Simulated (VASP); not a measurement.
# How SCF threshold and smearing change a VASP run on LaSiGeOs2, part 4 of 5

How sensitive are energy, pressure and forces of LaSiGeOs2 to the SCF threshold and smearing? The atoms are off their equilibrium sites, so that forces can be compared too. The series runs use PBEsol, on a cell relaxed with PBE. The cell is invented: it takes the structure of a Materials Project entry for CeSiGePd2 (space group 107 there), with some of its atoms replaced by other elements, volume scaled by an estimate. It may not be a known or stable phase.

VASP 6.6.1, plane waves and PAW; the level of theory is named at each step.

Still holding for the runs below: This run has no spin polarisation. Its electron count is odd, so without a moment it is a metal by construction. The k-mesh is coarse for a metal.

So far. Step 13 (Smearing: ISMEAR = 0, SIGMA = 0.1): Against the run before the energy at zero width moves by -0.08 meV an atom while the pressure stays within 0.01 GPa, after 17 cycles in 1.9 min. The entropy term T·S comes to 2.69 meV an atom in size.

### 14. Smearing: ISMEAR = 0, SIGMA = 0.2

Level of this step: PBEsol; plane waves and PAW (Os, La, Ge_d, Si); invented cell (VASP).

File INCAR:

```
SYSTEM = LaSiGeOs2
PREC = Accurate
ENCUT = 410
EDIFF = 1E-06
NELM = 100
ISMEAR = 0
SIGMA = 0.2
LREAL = .FALSE.
ALGO = Normal
GGA = PS
NBANDS = 28
LORBIT = 11
LWAVE = .FALSE.
LCHARG = .FALSE.
KPAR = 2
ISIF = 2
```

File POSCAR:

```
LaSiGeOs2
1.0
   -2.1344251828      2.1344251828      5.0878916464
    2.1344251828     -2.1344251828      5.0878916464
    2.1344251828      2.1344251828     -5.0878916464
Os La Ge Si
2 1 1 1
Direct
    0.7549910000      0.2515410000      0.4941250000
    0.2533760000      0.7544280000      0.5054830000
    0.0018320000      0.0089160000      0.0106990000
    0.6221120000      0.6268020000     -0.0019510000
    0.3476860000      0.3596940000     -0.0099280000
```

File KPOINTS:

```
Automatic mesh
0
Gamma
6 6 7
0 0 0
```

Potentials, in the order of the species: Os, La, Ge_d and Si (PBE family, release 64).

Run with:

```sh
> mpirun -np 2 vasp_std
```

Output:

```text
[... set-up lines as in an earlier step ...]
 entering main loop
       N       E                     dE             d eps       ncg     rms          rms(c)
DAV:   1     0.364710935612E+03    0.36471E+03   -0.16253E+04  7892   0.250E+03
DAV:   2     0.414982713578E+02   -0.32321E+03   -0.30587E+03  8064   0.543E+02
DAV:   3    -0.347176136489E+02   -0.76216E+02   -0.72574E+02  9220   0.197E+02
DAV:   4    -0.446451805031E+02   -0.99276E+01   -0.94200E+01 13016   0.666E+01
[...]
DAV:  15    -0.433315876739E+02   -0.32267E-05   -0.17171E-05 13416   0.245E-02    0.790E-03
DAV:  16    -0.433315898424E+02   -0.21686E-05   -0.12259E-05  9692   0.157E-02    0.221E-03
DAV:  17    -0.433315899761E+02   -0.13363E-06   -0.19637E-06  8520   0.881E-03
   1 F= -.43331590E+02 E0= -.43304473E+02  d E =-.542334E-01
```

Run time: 1.8 min. Hardware: 2 MPI ranks of Intel Xeon 6975P-C (Granite Rapids), shared host; peak memory 0.91 GiB; 3.5 min of CPU time.

OUTCAR, selected parts (step 14):

```text
  Total       -3.5377755     -2.4254432     -2.5005405      0.0399547      0.1914663      0.3450598
  in kB      -61.1337639    -41.9123463    -43.2100483      0.6904278      3.3085919      5.9627309
  external PRESSURE =     -48.7520528 kB  Pullay stress =       0.0000000 kB

 POSITION                                       TOTAL-FORCE (eV/Angst)
 -----------------------------------------------------------------------------------
     -0.01990      2.12925      2.60707         0.371008     -0.463311     -0.523149
      2.14837      0.00946      2.55575        -0.210175     -0.297341      0.037908
      0.03796      0.00772      0.00025        -0.167627     -0.142936     -0.032833
      2.14027      2.12025      1.27637        -0.144503      0.251366      0.380797
      2.13886      2.08760     -1.43831         0.151296      0.652222      0.137278
 -----------------------------------------------------------------------------------
    total drift:                               -0.000213      0.000285      0.000443

  FREE ENERGIE OF THE ION-ELECTRON SYSTEM (eV)
  ---------------------------------------------------
  free  energy   TOTEN  =       -43.3315899761 eV

  energy  without entropy=      -43.2773565264  energy(sigma->0) =      -43.30447325

[... 2 parts as in an earlier step ...]

[... 1 further part left out ...]
[key lines of the parts left out:]
E-fermi :   8.2909
```

Against the run before the energy at zero width moves by +0.07 meV an atom and the pressure by +0.04 GPa, after 17 cycles in 1.8 min. The entropy term T·S comes to 10.85 meV an atom in size.

### 15. Smearing: ISMEAR = 0, SIGMA = 0.5

INCAR, as its differences from that of step 14:

```diff
@@ -6,3 +6,3 @@
 ISMEAR = 0
-SIGMA = 0.2
+SIGMA = 0.5
 LREAL = .FALSE.
```

POSCAR is that of step 14.

KPOINTS is that of step 14.

Run with:

```sh
> mpirun -np 2 vasp_std
```

Output:

```text
[... set-up lines as in an earlier step ...]
 entering main loop
       N       E                     dE             d eps       ncg     rms          rms(c)
DAV:   1     0.364619685801E+03    0.36462E+03   -0.16253E+04  7892   0.250E+03
DAV:   2     0.412392939322E+02   -0.32338E+03   -0.30594E+03  8064   0.543E+02
DAV:   3    -0.348722433413E+02   -0.76112E+02   -0.72494E+02  9220   0.197E+02
DAV:   4    -0.448016200649E+02   -0.99294E+01   -0.93856E+01 13016   0.664E+01
[...]
DAV:  15    -0.434783656837E+02   -0.36357E-05   -0.17271E-05 13304   0.234E-02    0.792E-03
DAV:  16    -0.434783680014E+02   -0.23177E-05   -0.10841E-05  9600   0.147E-02    0.252E-03
DAV:  17    -0.434783681860E+02   -0.18460E-06   -0.23072E-06  8808   0.980E-03
   1 F= -.43478368E+02 E0= -.43303554E+02  d E =-.349628E+00
```

The job ended after 1.8 min (2 MPI ranks; peak memory 0.91 GiB; 3.5 min of CPU time).

Parts of OUTCAR (step 15):

```text
  Total       -3.4754167     -2.3724630     -2.0989690      0.0317637      0.1870630      0.3463613
  in kB      -60.0561862    -40.9968332    -36.2707798      0.5488865      3.2325024      5.9852213
  external PRESSURE =     -45.7745997 kB  Pullay stress =       0.0000000 kB

 POSITION                                       TOTAL-FORCE (eV/Angst)
 -----------------------------------------------------------------------------------
     -0.01990      2.12925      2.60707         0.373567     -0.463148     -0.526619
      2.14837      0.00946      2.55575        -0.218370     -0.296946      0.048464
      0.03796      0.00772      0.00025        -0.161316     -0.139442     -0.037920
      2.14027      2.12025      1.27637        -0.144499      0.254076      0.273041
      2.13886      2.08760     -1.43831         0.150619      0.645460      0.243034
 -----------------------------------------------------------------------------------
    total drift:                               -0.000220      0.000310      0.000373

  FREE ENERGIE OF THE ION-ELECTRON SYSTEM (eV)
  ---------------------------------------------------
  free  energy   TOTEN  =       -43.4783681860 eV

  energy  without entropy=      -43.1287404400  energy(sigma->0) =      -43.30355431

[... 2 parts as in an earlier step ...]

[... 1 further part left out ...]
[key lines of the parts left out:]
E-fermi :   8.3073
```

Against the run before the energy at zero width moves by +0.18 meV an atom and the pressure by +0.30 GPa, after 17 cycles in 1.8 min. The entropy term T·S comes to 69.93 meV an atom in size.

### 16. Smearing: ISMEAR = 1, SIGMA = 0.01

INCAR, as its differences from that of step 15:

```diff
@@ -5,4 +5,4 @@
 NELM = 100
-ISMEAR = 0
-SIGMA = 0.5
+ISMEAR = 1
+SIGMA = 0.01
 LREAL = .FALSE.
```

POSCAR is that of step 15.

KPOINTS is that of step 15.

Run with:

```sh
> mpirun -np 2 vasp_std
```

Output:

```text
[... set-up lines as in an earlier step ...]
 entering main loop
       N       E                     dE             d eps       ncg     rms          rms(c)
DAV:   1     0.364729419512E+03    0.36473E+03   -0.16253E+04  7892   0.250E+03
DAV:   2     0.415489776075E+02   -0.32318E+03   -0.30582E+03  8064   0.543E+02
DAV:   3    -0.346922719464E+02   -0.76241E+02   -0.72588E+02  9220   0.197E+02
DAV:   4    -0.446152063689E+02   -0.99229E+01   -0.94481E+01 13016   0.666E+01
[...]
DAV:  15    -0.433042013366E+02   -0.35183E-05   -0.18137E-05 13856   0.246E-02    0.798E-03
DAV:  16    -0.433042033762E+02   -0.20396E-05   -0.92650E-06 10192   0.135E-02    0.316E-03
DAV:  17    -0.433042035875E+02   -0.21130E-06   -0.29818E-06  9040   0.939E-03
   1 F= -.43304204E+02 E0= -.43304209E+02  d E =0.158042E-04
```

The job ended after 1.7 min (2 MPI ranks; peak memory 0.91 GiB; 3.4 min of CPU time).

OUTCAR, selected parts (step 16):

```text
  Total       -3.5210880     -2.4505472     -2.5714608      0.0361756      0.2271043      0.3514018
  in kB      -60.8453985    -42.3461506    -44.4355721      0.6251243      3.9244261      6.0723229
  external PRESSURE =     -49.2090404 kB  Pullay stress =       0.0000000 kB

 POSITION                                       TOTAL-FORCE (eV/Angst)
 -----------------------------------------------------------------------------------
     -0.01990      2.12925      2.60707         0.367094     -0.470029     -0.522529
      2.14837      0.00946      2.55575        -0.197722     -0.286959      0.047242
      0.03796      0.00772      0.00025        -0.168725     -0.146426     -0.028202
      2.14027      2.12025      1.27637        -0.150690      0.246115      0.395294
      2.13886      2.08760     -1.43831         0.150043      0.657297      0.108194
 -----------------------------------------------------------------------------------
    total drift:                               -0.000221      0.000304      0.000401

  FREE ENERGIE OF THE ION-ELECTRON SYSTEM (eV)
  ---------------------------------------------------
  free  energy   TOTEN  =       -43.3042035875 eV

  energy  without entropy=      -43.3042193917  energy(sigma->0) =      -43.30420886

[... 2 parts as in an earlier step ...]

[... 1 further part left out ...]
[key lines of the parts left out:]
E-fermi :   8.2706
```

Against the first of the series the energy at zero width stays within 0.01 meV an atom and the pressure within 0.01 GPa, after 17 cycles in 1.7 min. The entropy term T·S comes to 0.00 meV an atom in size.

### 17. Smearing: ISMEAR = 1, SIGMA = 0.05

INCAR, as its differences from that of step 16:

```diff
@@ -6,3 +6,3 @@
 ISMEAR = 1
-SIGMA = 0.01
+SIGMA = 0.05
 LREAL = .FALSE.
```

POSCAR is that of step 16.

KPOINTS is that of step 16.

Run with:

```sh
> mpirun -np 2 vasp_std
```

Output:

```text
[... set-up lines as in an earlier step ...]
 entering main loop
       N       E                     dE             d eps       ncg     rms          rms(c)
DAV:   1     0.364729384957E+03    0.36473E+03   -0.16253E+04  7892   0.250E+03
DAV:   2     0.415485252189E+02   -0.32318E+03   -0.30583E+03  8064   0.543E+02
DAV:   3    -0.346922258556E+02   -0.76241E+02   -0.72579E+02  9220   0.197E+02
DAV:   4    -0.446149615275E+02   -0.99227E+01   -0.94426E+01 13016   0.666E+01
[...]
DAV:  15    -0.433043607854E+02   -0.34330E-05   -0.19302E-05 14044   0.251E-02    0.874E-03
DAV:  16    -0.433043632092E+02   -0.24238E-05   -0.12701E-05  9820   0.162E-02    0.277E-03
DAV:  17    -0.433043633983E+02   -0.18910E-06   -0.25717E-06  8936   0.867E-03
   1 F= -.43304363E+02 E0= -.43304278E+02  d E =-.257130E-03
```

Elapsed: 1.8 min, on 2 MPI ranks; peak memory 0.91 GiB; 3.5 min of CPU time.

From OUTCAR (step 17):

```text
  Total       -3.5271162     -2.4526948     -2.5572222      0.0380935      0.2163269      0.3498618
  in kB      -60.9495682    -42.3832611    -44.1895246      0.6582670      3.7381907      6.0457118
  external PRESSURE =     -49.1741180 kB  Pullay stress =       0.0000000 kB

 POSITION                                       TOTAL-FORCE (eV/Angst)
 -----------------------------------------------------------------------------------
     -0.01990      2.12925      2.60707         0.365472     -0.470092     -0.526013
      2.14837      0.00946      2.55575        -0.198006     -0.288737      0.048031
      0.03796      0.00772      0.00025        -0.168782     -0.146017     -0.029846
      2.14027      2.12025      1.27637        -0.150499      0.245737      0.389382
      2.13886      2.08760     -1.43831         0.151815      0.659108      0.118445
 -----------------------------------------------------------------------------------
    total drift:                               -0.000221      0.000280      0.000463

  FREE ENERGIE OF THE ION-ELECTRON SYSTEM (eV)
  ---------------------------------------------------
  free  energy   TOTEN  =       -43.3043633983 eV

  energy  without entropy=      -43.3041062683  energy(sigma->0) =      -43.30427769

[... 2 parts as in an earlier step ...]

[... 1 further part left out ...]
[key lines of the parts left out:]
E-fermi :   8.2733
```

Against the run before the energy at zero width moves by -0.01 meV an atom while the pressure stays within 0.01 GPa, after 17 cycles in 1.8 min. The entropy term T·S comes to 0.05 meV an atom in size.

### 18. Smearing: ISMEAR = 1, SIGMA = 0.1

INCAR, as its differences from that of step 17:

```diff
@@ -6,3 +6,3 @@
 ISMEAR = 1
-SIGMA = 0.05
+SIGMA = 0.1
 LREAL = .FALSE.
```

POSCAR is that of step 17.

KPOINTS is that of step 17.

Run with:

```sh
> mpirun -np 2 vasp_std
```

Output:

```text
[... set-up lines as in an earlier step ...]
 entering main loop
       N       E                     dE             d eps       ncg     rms          rms(c)
DAV:   1     0.364729184440E+03    0.36473E+03   -0.16253E+04  7892   0.250E+03
DAV:   2     0.415476013342E+02   -0.32318E+03   -0.30583E+03  8064   0.543E+02
DAV:   3    -0.346920270053E+02   -0.76240E+02   -0.72579E+02  9220   0.197E+02
DAV:   4    -0.446149600479E+02   -0.99229E+01   -0.94343E+01 13016   0.666E+01
[...]
DAV:  15    -0.433047495426E+02   -0.36656E-05   -0.18765E-05 13904   0.245E-02    0.820E-03
DAV:  16    -0.433047517457E+02   -0.22031E-05   -0.13673E-05 10028   0.165E-02    0.215E-03
DAV:  17    -0.433047518191E+02   -0.73390E-07   -0.18785E-06  8200   0.885E-03
   1 F= -.43304752E+02 E0= -.43304512E+02  d E =-.719912E-03
```

Wall time 1.8 min (2 MPI ranks); peak memory 0.91 GiB; 3.5 min of CPU time.

OUTCAR, selected parts (step 18):

```text
  Total       -3.5514937     -2.4565071     -2.5366240      0.0438312      0.1990966      0.3411911
  in kB      -61.3708175    -42.4491401    -43.8335816      0.7574148      3.4404459      5.8958783
  external PRESSURE =     -49.2178464 kB  Pullay stress =       0.0000000 kB

 POSITION                                       TOTAL-FORCE (eV/Angst)
 -----------------------------------------------------------------------------------
     -0.01990      2.12925      2.60707         0.369859     -0.467560     -0.524693
      2.14837      0.00946      2.55575        -0.204570     -0.292340      0.044483
      0.03796      0.00772      0.00025        -0.169126     -0.145196     -0.030497
      2.14027      2.12025      1.27637        -0.147307      0.248047      0.387061
      2.13886      2.08760     -1.43831         0.151145      0.657048      0.123646
 -----------------------------------------------------------------------------------
    total drift:                               -0.000203      0.000294      0.000433

  FREE ENERGIE OF THE ION-ELECTRON SYSTEM (eV)
  ---------------------------------------------------
  free  energy   TOTEN  =       -43.3047518191 eV

  energy  without entropy=      -43.3040319070  energy(sigma->0) =      -43.30451185

[... 2 parts as in an earlier step ...]

[... 1 further part left out ...]
[key lines of the parts left out:]
E-fermi :   8.2798
```

Against the run before the energy at zero width moves by -0.05 meV an atom while the pressure stays within 0.01 GPa, after 17 cycles in 1.8 min. The entropy term T·S comes to 0.14 meV an atom in size.

### 19. Smearing: ISMEAR = 1, SIGMA = 0.2

INCAR, as its differences from that of step 18:

```diff
@@ -6,3 +6,3 @@
 ISMEAR = 1
-SIGMA = 0.1
+SIGMA = 0.2
 LREAL = .FALSE.
```

POSCAR is that of step 18.

KPOINTS is that of step 18.

Run with:

```sh
> mpirun -np 2 vasp_std
```

Output:

```text
[... set-up lines as in an earlier step ...]
 entering main loop
       N       E                     dE             d eps       ncg     rms          rms(c)
DAV:   1     0.364728713302E+03    0.36473E+03   -0.16253E+04  7892   0.250E+03
DAV:   2     0.415469736594E+02   -0.32318E+03   -0.30585E+03  8064   0.543E+02
DAV:   3    -0.346904464435E+02   -0.76237E+02   -0.72590E+02  9220   0.197E+02
DAV:   4    -0.446149663941E+02   -0.99245E+01   -0.94299E+01 13016   0.666E+01
[...]
DAV:  15    -0.433044106033E+02   -0.34907E-05   -0.18263E-05 13712   0.245E-02    0.802E-03
DAV:  16    -0.433044127263E+02   -0.21230E-05   -0.12880E-05  9536   0.161E-02    0.202E-03
DAV:  17    -0.433044128185E+02   -0.92212E-07   -0.18073E-06  8344   0.876E-03
   1 F= -.43304413E+02 E0= -.43305213E+02  d E =0.240098E-02
```

It took 1.7 min on 2 MPI ranks; peak memory 0.92 GiB.

From OUTCAR (step 19):

```text
  Total       -3.5665027     -2.4556260     -2.5509600      0.0508018      0.1947422      0.3399536
  in kB      -61.6301783    -42.4339129    -44.0813115      0.8778696      3.3651998      5.8744954
  external PRESSURE =     -49.3818009 kB  Pullay stress =       0.0000000 kB

 POSITION                                       TOTAL-FORCE (eV/Angst)
 -----------------------------------------------------------------------------------
     -0.01990      2.12925      2.60707         0.370024     -0.462325     -0.523374
      2.14837      0.00946      2.55575        -0.207527     -0.298005      0.039344
      0.03796      0.00772      0.00025        -0.169349     -0.143906     -0.031575
      2.14027      2.12025      1.27637        -0.144798      0.249518      0.395992
      2.13886      2.08760     -1.43831         0.151651      0.654718      0.119614
 -----------------------------------------------------------------------------------
    total drift:                               -0.000195      0.000287      0.000468

  FREE ENERGIE OF THE ION-ELECTRON SYSTEM (eV)
  ---------------------------------------------------
  free  energy   TOTEN  =       -43.3044128185 eV

  energy  without entropy=      -43.3068138009  energy(sigma->0) =      -43.30521315

[... 2 parts as in an earlier step ...]

[... 1 further part left out ...]
[key lines of the parts left out:]
E-fermi :   8.2879
```

Against the run before the energy at zero width moves by -0.14 meV an atom and the pressure by -0.02 GPa, after 17 cycles in 1.7 min. The entropy term T·S comes to 0.48 meV an atom in size.

### 20. Smearing: ISMEAR = 1, SIGMA = 0.5

INCAR, as its differences from that of step 19:

```diff
@@ -6,3 +6,3 @@
 ISMEAR = 1
-SIGMA = 0.2
+SIGMA = 0.5
 LREAL = .FALSE.
```

POSCAR is that of step 19.

KPOINTS is that of step 19.

Run with:

```sh
> mpirun -np 2 vasp_std
```

Output:

```text
[... set-up lines as in an earlier step ...]
 entering main loop
       N       E                     dE             d eps       ncg     rms          rms(c)
DAV:   1     0.364726739196E+03    0.36473E+03   -0.16253E+04  7892   0.250E+03
DAV:   2     0.415482751122E+02   -0.32318E+03   -0.30587E+03  8064   0.543E+02
DAV:   3    -0.346754643668E+02   -0.76224E+02   -0.72579E+02  9220   0.197E+02
DAV:   4    -0.446155543323E+02   -0.99401E+01   -0.94534E+01 13016   0.666E+01
[...]
DAV:  15    -0.433001018363E+02   -0.29408E-05   -0.16281E-05 13372   0.243E-02    0.790E-03
DAV:  16    -0.433001040790E+02   -0.22427E-05   -0.11703E-05  9536   0.154E-02    0.242E-03
DAV:  17    -0.433001042782E+02   -0.19921E-06   -0.22795E-06  8740   0.928E-03
   1 F= -.43300104E+02 E0= -.43302499E+02  d E =0.718445E-02
```

It took 1.7 min on 2 MPI ranks; peak memory 0.91 GiB.

OUTCAR, selected parts (step 20):

```text
  Total       -3.5212603     -2.4007672     -2.6224130      0.0300283      0.1860558      0.3486078
  in kB      -60.8483763    -41.4859372    -45.3160399      0.5188974      3.2150962      6.0240410
  external PRESSURE =     -49.2167844 kB  Pullay stress =       0.0000000 kB

 POSITION                                       TOTAL-FORCE (eV/Angst)
 -----------------------------------------------------------------------------------
     -0.01990      2.12925      2.60707         0.370580     -0.466787     -0.522747
      2.14837      0.00946      2.55575        -0.209535     -0.296806      0.033280
      0.03796      0.00772      0.00025        -0.166106     -0.142094     -0.033727
      2.14027      2.12025      1.27637        -0.144834      0.253533      0.399068
      2.13886      2.08760     -1.43831         0.149895      0.652154      0.124126
 -----------------------------------------------------------------------------------
    total drift:                               -0.000220      0.000294      0.000410

  FREE ENERGIE OF THE ION-ELECTRON SYSTEM (eV)
  ---------------------------------------------------
  free  energy   TOTEN  =       -43.3001042782 eV

  energy  without entropy=      -43.3072887256  energy(sigma->0) =      -43.30249909

[... 2 parts as in an earlier step ...]

[... 1 further part left out ...]
[key lines of the parts left out:]
E-fermi :   8.2788
```

Against the run before the energy at zero width moves by +0.54 meV an atom and the pressure by +0.02 GPa, after 17 cycles in 1.7 min. The entropy term T·S comes to 1.44 meV an atom in size.

[end of part 4 of 5]

[Lines on the potential files, build, host, timing and source positions are cut from VASP's logs without a mark.]

[Logs are printed without paths, hosts, clocks, repeated set-up lines and the standing remarks that a program may print on its own settings, such as how far it seeks lower states.]

[Hosts, paths, dates, database ids (printed as entryN), source tags and the programs' standing remarks are cut or masked in the printed files.]

[A measured line is paired with the nearest computed mode of its activity, which favours agreement.]

[In band tables of VASP the shares of atoms and orbitals are scaled to a sum of 1 inside the atoms' spheres.]
